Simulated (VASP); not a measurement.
**Mg: molecular dynamics**

Wanted: temperature, pressure and structure of Mg along a short trajectory. The start is a computed cell from the Materials Project.

Main program and level: VASP 6.6.1; LDA; plane waves and PAW (Mg), in the first sound run; inputs show where later runs differ.

### Step 1. The structure

It takes space group P6_3/mmc (No. 194, hexagonal). The conventional cell has a = 3.177 Å, b = 3.177 Å, c = 10.319 Å, α = 90.00°, β = 90.00°, γ = 120.00°. Mg has 12 Mg at 3.17 to 3.18 Å nearest. Nearest to Mg lie 12 Mg at 3.17 to 3.18 Å.

Coordinates:

```
Mg
1.0
     3.17683    0.00000    0.00000
    -1.58841    2.75121    0.00000
     0.00000    0.00000   10.31886
Mg
4
Direct
  0.66667 0.33333 0.75000
  0.00000 0.00000 0.50000
  0.33333 0.66667 0.25000
  0.00000 0.00000 0.00000
```

### Step 2. Relax the host

First cell and atoms are relaxed at a raised cutoff, so that later runs start from this functional's own cell.

Input file INCAR:

```
SYSTEM = Mg
PREC = Accurate
ENCUT = 350
EDIFF = 1E-06
NELM = 120
ISMEAR = 1
SIGMA = 0.15
LREAL = .FALSE.
ALGO = Normal
GGA = CA
NBANDS = 10
LORBIT = 11
LWAVE = .FALSE.
LCHARG = .FALSE.
KPAR = 4
LASPH = .TRUE.
IBRION = 2
NSW = 40
ISIF = 3
EDIFFG = -0.02
POTIM = 0.4
```

Input file POSCAR:

```
Mg
1.0
    3.1768261656      0.0000000000      0.0000000000
   -1.5884130828      2.7512121628      0.0000000000
    0.0000000000      0.0000000000     10.3188620100
Mg
4
Direct
    0.6666666667      0.3333333333      0.7500000000
    0.0000000000      0.0000000000      0.5000000000
    0.3333333333      0.6666666667      0.2500000000
    0.0000000000      0.0000000000      0.0000000000
```

Input file KPOINTS:

```
Automatic mesh
0
Gamma
9 9 3
0 0 0
```

Potentials, in the order of the species: Mg (LDA family, release 64).

Launch:

```sh
$ mpirun -np 4 vasp_std
```

The log of the run:

```text
[banner, memory and clock lines left out]
running    4 mpi-ranks, on    1 nodes
 distrk:  each k-point on    1 cores,    4 groups
 distr:  one band on    1 cores,    1 groups

 POSCAR found type information on POSCAR Mg
 POSCAR found :  1 types and       4 ions
 LDA part: xc-table for (Slater(with rela. corr.)+CA(PZ))
 , standard interpolation
 POSCAR, INCAR and KPOINTS ok, starting setup
 FFT: planning ... GRIDC
 FFT: planning ... GRID_SOFT
 FFT: planning ... GRID
 WAVECAR not read
 entering main loop
       N       E                     dE             d eps       ncg     rms          rms(c)
DAV:   1     0.970837537189E+00    0.97084E+00   -0.20937E+03   480   0.410E+02
DAV:   2    -0.694239344372E+01   -0.79132E+01   -0.75884E+01   626   0.461E+01
DAV:   3    -0.721333250516E+01   -0.27094E+00   -0.25316E+00   694   0.687E+00
DAV:   4    -0.721488482468E+01   -0.15523E-02   -0.15509E-02   616   0.535E-01
DAV:   5    -0.721489128763E+01   -0.64630E-05   -0.64624E-05   604   0.388E-02    0.131E+00
DAV:   6    -0.719167263607E+01    0.23219E-01   -0.16563E-03   570   0.263E-01    0.830E-01
DAV:   7    -0.717334559075E+01    0.18327E-01   -0.55917E-03   518   0.477E-01    0.409E-02
DAV:   8    -0.717331387543E+01    0.31715E-04   -0.59365E-05   684   0.441E-02    0.696E-03
DAV:   9    -0.717331183307E+01    0.20424E-05   -0.15933E-06   518   0.754E-03    0.106E-03
DAV:  10    -0.717331174393E+01    0.89138E-07   -0.45302E-07   356   0.251E-03
   1 F= -.71733117E+01 E0= -.71729980E+01  d E =-.717331E+01
 curvature:   0.00 expect dE= 0.000E+00 dE for cont linesearch  0.000E+00
 trial: gam= 0.00000 g(F)=  0.111E-50 g(S)=  0.275E-01 ort = 0.000E+00 (trialstep = 0.100E+01)
 search vector abs. value=  0.275E-01
 bond charge predicted
       N       E                     dE             d eps       ncg     rms          rms(c)
DAV:   1    -0.719303527266E+01   -0.19723E-01   -0.60796E-02   556   0.135E+00    0.803E-02
DAV:   2    -0.719289642792E+01    0.13884E-03   -0.24153E-04   626   0.106E-01    0.511E-02
DAV:   3    -0.719278180077E+01    0.11463E-03   -0.18156E-05   548   0.226E-02    0.237E-03
DAV:   4    -0.719278140299E+01    0.39778E-06   -0.42265E-07   390   0.384E-03
   2 F= -.71927814E+01 E0= -.71923922E+01  d E =-.194697E-01
 trial-energy change:   -0.019470  1 .order   -0.019324   -0.027466   -0.011181
 step:   1.6312(harm=  1.6866)  dis= 0.00000  next Energy=    -7.196347 (dE=-0.230E-01)
 bond charge predicted
       N       E                     dE             d eps       ncg     rms          rms(c)
DAV:   1    -0.719656311688E+01   -0.37813E-02   -0.24054E-02   560   0.853E-01    0.508E-02
DAV:   2    -0.719650640893E+01    0.56708E-04   -0.94051E-05   626   0.665E-02    0.323E-02
DAV:   3    -0.719646048090E+01    0.45928E-04   -0.69980E-06   532   0.139E-02    0.153E-03
DAV:   4    -0.719646030221E+01    0.17870E-06   -0.20142E-07   368   0.257E-03
   3 F= -.71964603E+01 E0= -.71959777E+01  d E =-.231486E-01
 curvature:  -0.84 expect dE=-0.346E-05 dE for cont linesearch -0.330E-05
 trial: gam=-0.01182 g(F)=  0.211E-51 g(S)=  0.413E-05 ort = 0.329E-03 (trialstep = 0.113E+01)
 search vector abs. value=  0.192E-06
 reached required accuracy - stopping structural energy minimisation
```

It took 7 s on 4 MPI ranks of Intel Xeon Platinum 8175M at 2.50GHz (Skylake/Cascade Lake), shared host; peak memory 0.55 GiB.

The logs omit lines about the potential files and the build; timing stands in the text.

From OUTCAR (step 2):

```text
ion  position               nearest neighbor table
   1  0.667  0.333  0.750-   2 3.17   4 3.17   2 3.17   4 3.17   2 3.17   4 3.17
   2  0.000  0.000  0.500-   1 3.17   3 3.17   3 3.17   1 3.17   1 3.17   3 3.17
   3  0.333  0.667  0.250-   2 3.17   4 3.17   2 3.17   4 3.17   2 3.17   4 3.17
   4  0.000  0.000  0.000-   1 3.17   3 3.17   3 3.17   1 3.17   1 3.17   3 3.17

  LATTYP: Found a hexagonal cell.
 ALAT       =     3.1768261656
 C/A-ratio  =     3.2481670296

 Subroutine GETGRP returns: Found 24 space group operations
 (whereof 12 operations were pure point group operations)

The static configuration has the point symmetry D_3d.
 The point group associated with its full space group is D_6h.

 Found     24 irreducible k-points:

   k-points           NKPTS =     24   k-points in BZ     NKDIM =     24   number of bands    NBANDS=     10

   dimension x,y,z NGX =    20 NGY =   20 NGZ =   64
   dimension x,y,z NGXF=    40 NGYF=   40 NGZF=  128

   ENCUT  =  350.0 eV  25.72 Ry    5.07 a.u.   4.85  4.85 15.74*2*pi/ulx,y,z

   NELECT =       8.0000    total number of electrons

 k-points in reciprocal lattice and weights: Automatic mesh
   0.00000000  0.00000000  0.00000000       0.004
   0.11111111  0.00000000  0.00000000       0.025
   0.22222222 -0.00000000  0.00000000       0.025
   0.33333333  0.00000000  0.00000000       0.025
   0.44444444 -0.00000000  0.00000000       0.025
   0.11111111  0.11111111  0.00000000       0.025
   0.22222222  0.11111111  0.00000000       0.049
   0.33333333  0.11111111  0.00000000       0.049
   0.44444444  0.11111111  0.00000000       0.025
[...]
0.33333333  0.22222222  0.33333333       0.099
   0.33333333  0.33333333  0.33333333       0.016

 average (electrostatic) potential at core
       1 -38.9362       2 -38.9310       3 -38.9362       4 -38.9310

 E-fermi :   2.6415

 k-point     1 :       0.0000    0.0000    0.0000
  band No.  band energies     occupation
      1      -4.3891      2.00000
      2      -2.9357      2.00000
      3      -2.9324      2.00000
      4       1.0677      2.00000
      5       1.5680      2.00000
      6       8.0540      0.00000
      7       8.0637      0.00000
      8      14.0726      0.00000
      9      14.0739      0.00000
     10      14.1604      0.00000

 k-point     2 :       0.1111    0.0000    0.0000
  band No.  band energies     occupation
      1      -4.1365      2.00000
      2      -2.6871      2.00000
      3      -2.6838      2.00000
      4       1.2963      2.00000
      5       1.8125      2.00000
      6       8.2275      0.00000
      7       8.2563      0.00000
      8      10.9538      0.00000
      9      12.0304      0.00000
     10      12.1092      0.00000

 k-point     3 :       0.2222   -0.0000    0.0000
  band No.  band energies     occupation
      1      -3.3828      2.00000
      2      -1.9455      2.00000
      3      -1.9425      2.00000
      4       1.9824      2.00000
      5       2.5252      1.96681
      6       7.3630      0.00000
      7       8.3153      0.00000
      8       8.6560      0.00000
      9       9.1736      0.00000
     10       9.3837      0.00000

  Total       -0.0128131     -0.0128131     -0.0099607      0.0000000     -0.0000000     -0.0000000
  in kB       -0.2383622     -0.2383622     -0.1852996      0.0000000     -0.0000000     -0.0000000
  external PRESSURE =      -0.2206746 kB  Pullay stress =       0.0000000 kB

  energy-cutoff  :      350.00
  volume of cell :       86.12
      direct lattice vectors                 reciprocal lattice vectors
     3.131954596  0.000000000 -0.000000000     0.319289431  0.184341839 -0.000000000
    -1.565977298  2.712352244  0.000000000    -0.000000000  0.368683678 -0.000000000
     0.000000000  0.000000000 10.138313266     0.000000000  0.000000000  0.098635737

 POSITION                                       TOTAL-FORCE (eV/Angst)
 -----------------------------------------------------------------------------------
      1.56598      0.90412      7.60373         0.000000     -0.000000      0.000000
     -1.56598      2.71235      5.06916         0.000000     -0.000000     -0.000000
     -0.00000      1.80823      2.53458        -0.000000      0.000000     -0.000000
     -1.56598      2.71235      0.00000         0.000000      0.000000     -0.000000
 -----------------------------------------------------------------------------------
    total drift:                               -0.000000      0.000000     -0.000000

  FREE ENERGIE OF THE ION-ELECTRON SYSTEM (eV)
  ---------------------------------------------------
  free  energy   TOTEN  =        -7.1964603022 eV

  energy  without entropy=       -7.1950125581  energy(sigma->0) =       -7.19597772

 reached required accuracy - stopping structural energy minimisation

 total charge
# of ion       s       p       d       tot
------------------------------------------
    1        0.225   0.139   0.014   0.377
    2        0.223   0.141   0.013   0.377
    3        0.225   0.139   0.014   0.377
    4        0.223   0.141   0.013   0.377
--------------------------------------------------
tot          0.895   0.560   0.054   1.509

[... 3 further parts left out ...]
```

CONTCAR:

```
Mg
   1.00000000000000
     3.1319545964496842    0.0000000000000000   -0.0000000000000000
    -1.5659772982248421    2.7123522440088643    0.0000000000000000
     0.0000000000000000    0.0000000000000000   10.1383132655662482
  Mg
     4
Direct
     0.6666666667000030    0.3333333332999970    0.7500000000000000
     0.0000000000000000    1.0000000000000000    0.5000000000000000
     0.3333333332999970    0.6666666667000030    0.2500000000000000
     0.0000000000000000    1.0000000000000000    0.0000000000000000
```

The k-mesh is coarse for a metal. The run keeps the 24 symmetry operations of its start, so it cannot find a distortion of lower symmetry.

Step by step:

| step | energy less that of the first step (eV) | largest force (eV/Å) | pressure (GPa) | volume (Å³) |
| --- | --- | --- | --- | --- |
| 1 | 0.0000 | 0.0000 | -1.72 | 90.19 |
| 2 | -0.0195 | 0.0000 | -0.72 | 87.68 |
| 3 | -0.0231 | 0.0000 | -0.02 | 86.12 |

| conventional cell, symmetrised | before | after | change |
| --- | --- | --- | --- |
| a (Å) | 3.177 | 3.132 | -1.4 % |
| b (Å) | 3.177 | 3.132 | -1.4 % |
| c (Å) | 10.319 | 10.138 | -1.7 % |
| volume (Å³/atom) | 22.55 | 21.53 | -4.5 % |

Final coordinates:

```
Mg
1.0
     3.13195    0.00000    0.00000
    -1.56598    2.71235    0.00000
     0.00000    0.00000   10.13831
Mg
4
Direct
  0.66667 0.33333 0.75000
  0.00000 0.00000 0.50000
  0.33333 0.66667 0.25000
  0.00000 0.00000 0.00000
```

Numbers from this step:

```yaml
electronic_cycles: 18
electrons: 8
free_energy_toten: -7.196 eV
energy_at_zero_smearing: -7.196 eV
fermi_energy: 2.642 eV
metallic: yes
```

The run ended after 3 ionic steps, 0.023 eV below its first step, once forces and stress met EDIFFG = -0.02.

(Part 1 of 3 ends here.)

[Lines on the potential files, build, host, timing and source positions are cut from VASP's logs without a mark.]

[Logs are printed without paths, hosts, clocks, repeated set-up lines and the standing remarks that a program may print on its own settings, such as how far it seeks lower states.]

[Hosts, paths, dates, database ids (printed as entryN), source tags and the programs' standing remarks are cut or masked in the printed files.]

[Runs that stopped without an error message from VASP are left out.]
